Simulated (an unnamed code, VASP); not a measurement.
# Cross-check of Si7Se16 (V_Si) between VASP and the unnamed code, part 2 of 2

One calculation is typed for both programs; each brings its own data sets. How far apart do they land? The cell is taken from a series of runs on this material, whose earlier steps may have relaxed, scaled, displaced or heated it; both programs get it as it stands.

VASP 6.6.1 and the unnamed code.

So far: Set-up; the unnamed code: single point, HSE06.

In doubt: a hybrid run on one k-point (step 2), which bears on gaps, levels and energies.

### Step 3. VASP: single point, HSE06

Level of this step: HSE06; plane waves and PAW (Si, Se) (VASP).

The same cell, functional, mesh and smearing now go to VASP, with its own data sets.

Lines of VASP's logs that name or quote its potential files are left out.

The run reads the wave functions of an earlier VASP run, which isn't shown here.

File INCAR:

```
SYSTEM = Si7Se16
PREC = Accurate
ENCUT = 400
EDIFF = 1E-06
NELM = 100
ISMEAR = -1
SIGMA = 0.01
LREAL = Auto
ALGO = Normal
LHFCALC = .TRUE.
AEXX = 0.25
GGA = PE
HFSCREEN = 0.208
LASPH = .TRUE.
NELECT = 126
NBANDS = 86
PRECFOCK = Fast
LORBIT = 11
LWAVE = .FALSE.
LCHARG = .FALSE.
ISIF = 2
```

File POSCAR:

```
Si7Se16
1.0
    0.0000000000      9.3138401742      5.8558476182
    6.2931535200      0.0000000000      5.8558476182
    6.2931535200      9.3138401742      0.0000000000
Si Se
7 16
Direct
    0.1139423987      0.1404152464      0.3852279237
    0.6210860632      0.6326965597      0.8644912137
    0.8645742054      0.8746118711      0.1511620395
    0.1874445413      0.0931580618      0.8749456966
    0.3803906240      0.3707329556      0.1153084825
    0.5723617301      0.6324171443      0.3687811498
    0.8539547420      0.9008123590      0.6329392575
    0.1852241307      0.3384074335      0.4090181194
    0.4826487116      0.4250162364      0.6254955953
    0.6555334785      0.8276060940      0.9272841041
    0.0272553940      0.9563910528      0.1700854313
    0.9896087491      0.0423536991      0.8774692523
    0.3241236963      0.1526079078      0.0968785775
    0.4450399736      0.6091911365      0.2945468813
    0.8355094640      0.6912802577      0.5696968793
    0.1846044155      0.3944333774      0.8003839955
    0.3572979611      0.6360807022      0.9594019357
    0.5716163863      0.9203291280      0.3466078604
    0.8422626015      0.1764551759      0.4818785583
    0.1177923638      0.8762978491      0.5471946181
    0.4533445835      0.9826552346      0.7072756914
    0.6584190167      0.3554143862      0.9939082642
    0.8743596106      0.5816361507      0.1982152541
```

File KPOINTS:

```
Automatic mesh
0
Gamma
1 1 1
0 0 0
```

Potentials, in the order of the species: Si and Se (PBE family, release 64).

Run with:

```bash
export OMP_NUM_THREADS=3
mpirun -np 1 vasp_gam
```

Numbers of over 12 decimals in the logs are rounded to 6 here.

Output:

```text
[banner, memory and clock lines left out]
running    1 mpi-ranks, on    1 nodes
 distrk:  each k-point on    1 cores,    1 groups
 distr:  one band on    1 cores,    1 groups
 Offloading initialized ...    1 GPUs detected
 POSCAR found type information on POSCAR SiSe
 POSCAR found :  2 types and      23 ions
 LDA part: xc-table for (Slater+PW92), standard interpolation
 found WAVECAR, reading the header
 POSCAR, INCAR and KPOINTS ok, starting setup
 FFT: planning ... GRIDC
 FFT: planning ... GRID_SOFT
 FFT: planning ... GRID
 reading WAVECAR
 the WAVECAR file was read successfully
 initial charge from wavefunction
 entering main loop
       N       E                     dE             d eps       ncg     rms          rms(c)
DAV:   1    -0.119428819527E+03   -0.11943E+03   -0.43952E+00   184   0.725E+00    0.811E+00
DAV:   2    -0.119447232363E+03   -0.18413E-01   -0.24213E-01   208   0.132E+00    0.543E+00
DAV:   3    -0.119428269872E+03    0.18962E-01   -0.41983E-02   208   0.555E-01    0.326E+00
DAV:   4    -0.119425846569E+03    0.24233E-02   -0.11412E-02   202   0.269E-01    0.186E+00
DAV:   5    -0.119424497247E+03    0.13493E-02   -0.83825E-04   194   0.893E-02    0.106E+00
DAV:   6    -0.119423964152E+03    0.53309E-03   -0.53329E-04   194   0.638E-02    0.585E-01
DAV:   7    -0.119423833349E+03    0.13080E-03   -0.17312E-04   194   0.342E-02    0.328E-01
DAV:   8    -0.119423793476E+03    0.39873E-04   -0.26991E-05   208   0.153E-02    0.187E-01
DAV:   9    -0.119423782793E+03    0.10683E-04   -0.97991E-06   194   0.100E-02    0.106E-01
DAV:  10    -0.119423781784E+03    0.10089E-05   -0.42563E-06   192   0.636E-03    0.585E-02
DAV:  11    -0.119423782828E+03   -0.10442E-05   -0.12922E-06   114   0.383E-03    0.330E-02
DAV:  12    -0.119423783956E+03   -0.11278E-05   -0.77722E-07   130   0.286E-03    0.181E-02
DAV:  13    -0.119423784773E+03   -0.81749E-06   -0.29944E-07   114   0.177E-03
   1 F= -.11942378E+03 E0= -.11942378E+03  d E =-.428305E-13
```

Parts of OUTCAR (step 3):

```text
NELECT = 126

 ion  position               nearest neighbor table
   1  0.114  0.140  0.385-  20 2.26   8 2.28  13 2.29  19 2.29   5 2.92   7 2.93
   2  0.621  0.633  0.864-  17 2.28  22 2.29  10 2.29  15 2.31   7 2.94   5 2.95
   3  0.865  0.875  0.151-  18 2.29  12 2.30  11 2.30  23 2.33
   4  0.187  0.093  0.875-  21 2.17  12 2.35  11 2.37  16 2.37
   5  0.380  0.371  0.115-  22 2.29  17 2.29  13 2.30   8 2.31   1 2.92   2 2.95
   6  0.572  0.632  0.369-  14 2.16   9 2.35  23 2.37  18 2.38
   7  0.854  0.901  0.633-  20 2.28  10 2.29  19 2.30  15 2.30   1 2.93   2 2.94
   8  0.185  0.338  0.409-   1 2.28   5 2.31
   9  0.483  0.425  0.625-   6 2.35  16 2.42
  10  0.656  0.828  0.927-   2 2.29   7 2.29
  11  0.027  0.956  0.170-   3 2.30   4 2.37
  12  0.990  0.042  0.877-   3 2.30   4 2.35
  13  0.324  0.153  0.097-   1 2.29   5 2.30
  14  0.445  0.609  0.295-   6 2.16
  15  0.836  0.691  0.570-   7 2.30   2 2.31
  16  0.185  0.394  0.800-   4 2.37   9 2.42
  17  0.357  0.636  0.959-   2 2.28   5 2.29
  18  0.572  0.920  0.347-   3 2.29   6 2.38
  19  0.842  0.176  0.482-   1 2.29   7 2.30
  20  0.118  0.876  0.547-   1 2.26   7 2.28
  21  0.453  0.983  0.707-   4 2.17
  22  0.658  0.355  0.994-   5 2.29   2 2.29
  23  0.874  0.582  0.198-   3 2.33   6 2.37

  LATTYP: Found a face centered orthorhombic cell.
 ALAT       =    11.7116952364
 B/A-ratio  =     1.0746784975
 C/A-ratio  =     1.5905195595

 Subroutine GETGRP returns: Found  1 space group operations
 (whereof  1 operations were pure point group operations)

The static configuration has the point symmetry C_1 .

 Found      1 irreducible k-points:

   k-points           NKPTS =      1   k-points in BZ     NKDIM =      1   number of bands    NBANDS=     86

   dimension x,y,z NGX =    72 NGY =   56 NGZ =   80
   dimension x,y,z NGXF=   144 NGYF=  112 NGZF=  160

   ENCUT  =  400.0 eV  29.40 Ry    5.42 a.u.  17.94 14.02 18.33*2*pi/ulx,y,z

 k-points in reciprocal lattice and weights: Automatic mesh
   0.00000000  0.00000000  0.00000000       1.000

  exchange ACFDT corr.  =         0.00000000  see jH, gK, PRB 81, 115126

 average (electrostatic) potential at core
       1 -85.1105       2 -85.1117       3 -85.0626       4 -84.5952       5 -84.9719
       6 -84.6648       7 -84.9878       8 -52.7420       9 -52.7466      10 -52.7088
      11 -52.4374      12 -52.4467      13 -52.7393      14 -51.1213      15 -52.7588
      16 -52.8125      17 -52.6290      18 -52.4823      19 -52.7266      20 -52.5812
      21 -51.1987      22 -52.6043      23 -52.6656

 E-fermi :   1.6002

 k-point     1 :       0.0000    0.0000    0.0000
  band No.  band energies     occupation
    ...
     59       0.5341      2.00000
     60       0.8851      2.00000
     61       1.0618      2.00000
     62       1.1417      2.00000
     63       1.2970      2.00000
     64       3.7530      0.00000
     65       3.7804      0.00000
     66       4.2878      0.00000
     67       4.4202      0.00000
     68       4.5218      0.00000
    ...

  Total       21.9541845     15.9992194      1.9770904     -1.6428978     -2.3078872     -0.7246257
  in kB       51.2402242     37.3415642      4.6144532     -3.8344605     -5.3865202     -1.6912486
  external PRESSURE =      31.0654139 kB  Pullay stress =       0.0000000 kB

  energy-cutoff  :      400.00
  volume of cell :      686.46
      direct lattice vectors                 reciprocal lattice vectors
     0.000000000  9.313840174  5.855847618    -0.079451423  0.053683549  0.085384735
     6.293153520  0.000000000  5.855847618     0.079451423 -0.053683549  0.085384735
     6.293153520  9.313840174  0.000000000     0.079451423  0.053683549 -0.085384735

 POSITION                                       TOTAL-FORCE (eV/Angst)
 -----------------------------------------------------------------------------------
      3.30795      4.64919      1.48948        -0.028094      0.030841     -0.030343
      9.42203     13.83643      7.34196        -0.025006      0.000302      0.039649
      6.45535      9.46041     10.18441        -0.009981     -0.031542     -0.004866
      6.09243      9.89493      1.64317        -0.157314      0.041083      0.045884
      3.05873      4.61686      4.39847        -0.009804      0.005819     -0.001268
      6.30069      8.76565      7.05500        -0.042540     -0.110153     -0.037597
      9.65213     13.84869     10.27565        -0.021502      0.044119     -0.004020
      4.70366      5.53468      3.06631        -0.312617     -0.185371     -0.033828
      6.61103     10.32108      5.31515         0.187379     -0.244893     -0.064977
     11.04379     14.74211      8.68504        -0.373794     -0.206820      0.149680
      7.08909      1.83800      5.76008        -0.107668     -0.325205      0.018087
      5.78859     17.38967      6.04301         0.030763      0.311103     -0.029209
      1.57006      3.92115      2.79167         0.373829      0.137159      0.076441
      5.68736      6.88839      6.17342         0.085988      0.359561      0.058986
      7.93552     13.08787      8.94065         0.328035      0.197558     -0.077721
      7.51917      9.17402      3.39076        -0.133405      0.119702      0.097960
     10.04062     12.26353      5.81707        -0.208474      0.417488     -0.096603
      7.97303      8.55219      8.73661        -0.287276      0.107004     -0.002935
      4.14300     12.33284      5.96546        -0.159618      0.433835     -0.011043
      8.95826      6.19358      5.82124         0.154833     -0.367286     -0.018825
     10.63499     10.80983      8.40900         0.334098     -0.232386     -0.101103
      8.49149     15.38951      5.93685         0.150654     -0.339479     -0.039395
      4.90772      9.98979      8.52609         0.231515     -0.162439      0.067047
 -----------------------------------------------------------------------------------
    total drift:                               -0.018138      0.000311      0.000709

  FREE ENERGIE OF THE ION-ELECTRON SYSTEM (eV)
  ---------------------------------------------------
  free  energy   TOTEN  =      -119.4237847732 eV

  energy  without entropy=     -119.4237847732  energy(sigma->0) =     -119.42378477

 total charge
# of ion       s       p       d       tot
------------------------------------------
    1        0.739   0.849   0.000   1.588
    2        0.744   0.834   0.000   1.578
    3        0.733   0.831   0.000   1.565
    4        0.744   0.826   0.000   1.570
    5        0.755   0.839   0.000   1.594
    6        0.743   0.819   0.000   1.562
    7        0.750   0.841   0.000   1.591
    8        1.489   2.426   0.047   3.961
    9        1.501   2.312   0.044   3.857
   10        1.502   2.384   0.060   3.946
   11        1.484   2.431   0.042   3.957
   12        1.485   2.439   0.041   3.964
   13        1.488   2.432   0.047   3.966
   14        1.478   2.459   0.032   3.969
   15        1.486   2.428   0.045   3.959
   16        1.493   2.317   0.040   3.850
   17        1.502   2.392   0.063   3.956
   18        1.485   2.417   0.041   3.943
   19        1.494   2.420   0.050   3.963
   20        1.492   2.448   0.051   3.991
   21        1.484   2.440   0.033   3.957
   22        1.490   2.437   0.048   3.976
   23        1.486   2.406   0.038   3.930
--------------------------------------------------
tot         29.049  44.424   0.721  74.194
```

The run ends at a pressure of 3.11 GPa, with forces up to 0.48 eV/Å.

### Step 4. Comparison

Known differences besides the potentials themselves: exact exchange at q = 0 is treated differently, which shows on coarse meshes; VASP keeps PBE cores, the unnamed code makes them for the functional; the cutoff is 420 eV in the unnamed code and 400 eV in VASP (PREC = Accurate, projectors in real space); VASP takes a coarser grid for exact exchange (PRECFOCK = Fast). Total energies have different zeros and are not compared.

Compared:

```
              quantity  unnamed  VASP  difference
gap on the k mesh (eV)   2.427  2.456      -0.029
```

Forces on 8 of the 23 atoms, those with the largest forces and the largest differences (eV/Å; atoms numbered as in POSCAR):

```
atom         unnamed x, y, z            VASP x, y, z
 Se8  -0.290, -0.171, -0.033  -0.313, -0.185, -0.034
Se10   -0.370, -0.202, 0.150   -0.374, -0.207, 0.150
Se13     0.357, 0.127, 0.075     0.374, 0.137, 0.076
Se15    0.309, 0.185, -0.072    0.328, 0.198, -0.078
Se17   -0.200, 0.400, -0.114   -0.208, 0.417, -0.097
Se19   -0.149, 0.408, -0.007   -0.160, 0.434, -0.011
Se20   0.152, -0.337, -0.021   0.155, -0.367, -0.019
Se21   0.322, -0.222, -0.084   0.334, -0.232, -0.101
```

The forces differ by 11 meV/Å r.m.s., which is 6.1 % of the r.m.s. force of 0.183 eV/Å (both taken over all components). A gap on the mesh is an upper bound, since the band edges may lie between its points. The cell carries a charge of -2 e against a uniform background, so its pressure also hangs on how the neutralising background is counted, and in a defect's cell a gap may be the spacing between its levels.

### Step 5. Outcome

| Property | Result |
| --- | --- |
| r.m.s. force difference (single point, HSE06) | 11 meV/Å |

What this shows: The r.m.s. force difference is 11 meV/Å (single point, HSE06), within the 12 meV/Å picked in this series as the mark of a large difference. The data sets hold unlike numbers of valence electrons (286 in the unnamed code and 126 in VASP), so part of the differences may come from the potentials. How closely two codes agree says nothing of how well the functional describes the real material.

[Lines on the potential files, build, host, timing and source positions are cut from VASP's logs without a mark.]

[Logs are printed without paths, hosts, clocks, repeated set-up lines and the standing remarks that a program may print on its own settings, such as how far it seeks lower states.]

[Hosts, paths, dates, database ids (printed as entryN), source tags and the programs' standing remarks are cut or masked in the printed files.]

[VASP runs that did not converge can be left out without a line of their own.]
